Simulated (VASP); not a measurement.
Set up this calculation in VASP 6.6.1, as the native input.

```
Task                   : single point
Functional             : PBE
Potentials or basis    : VASP PAW PBE potentials, release 64 (Tl_d, Nb_sv)
Cutoff                 : 520 eV
k mesh                 : 5 × 5 × 5
Occupations            : fermi-dirac, width 0.05 eV
Spin                   : no spin polarisation
Further INCAR settings : ALGO = Normal; EDIFF = 1e-07; NBANDS = 62
```

The structure of Nb3Tl lies in POSCAR:

```
Nb3Tl
1.0
    5.2970000000      0.0000000000      0.0000000000
    0.0000000000      5.2970000000      0.0000000000
    0.0000000000      0.0000000000      5.2970000000
Tl Nb
2 6
Direct
    0.4900720000      0.4948510000      0.4935640000
    0.0032590000     -0.0004130000      0.0027780000
   -0.0021410000      0.5024960000      0.2526750000
    0.0047770000      0.4985860000      0.7405560000
    0.4961570000      0.2354600000     -0.0035520000
    0.7598740000     -0.0034930000      0.5060660000
    0.4917990000      0.7481830000     -0.0038880000
    0.2494770000     -0.0036900000      0.5022080000
```

The cell isn't the ideal one: atoms moved at random, drawn with an rms of 0.05 Å.

These files were run (other wordings do the same):

INCAR

```
PREC     = Accurate       # precision mode
ENCUT    = 520            # plane-wave cutoff, eV
EDIFF    = 1E-7           # SCF threshold, eV
ISMEAR   = -1             # smearing method
SIGMA    = 0.05           # smearing width, eV
LREAL    = F              # projectors in reciprocal space
LASPH    = T              # aspherical terms in the spheres
NELM     = 80             # most SCF steps
ALGO     = Normal         # electronic algorithm
ISIF     = 2              # what is computed and relaxed
LWAVE    = F              # write WAVECAR
LCHARG   = F              # write CHGCAR
GGA      = PE             # functional
NBANDS   = 62             # bands
```

KPOINTS

```
Automatic mesh
0
Gamma
  5 5 5
```

Potentials or basis: VASP PAW PBE potentials, release 64 (Tl_d, Nb_sv).

Command:

```bash
$ cat potpaw_PBE.64/Tl_d/POTCAR potpaw_PBE.64/Nb_sv/POTCAR > POTCAR
$ mpirun -np 1 vasp_std > vasp.out
```

It gave:

```
Pressure               : 4.8 GPa
Largest force          : 0.728 eV/Å
Band gap on the k mesh : none (metal or under the smearing width)
```

It took 11 min on 1 thread of Intel(R) Xeon(R) 6975P-C (Granite Rapids), on a shared host, peak memory 0.53 GiB.
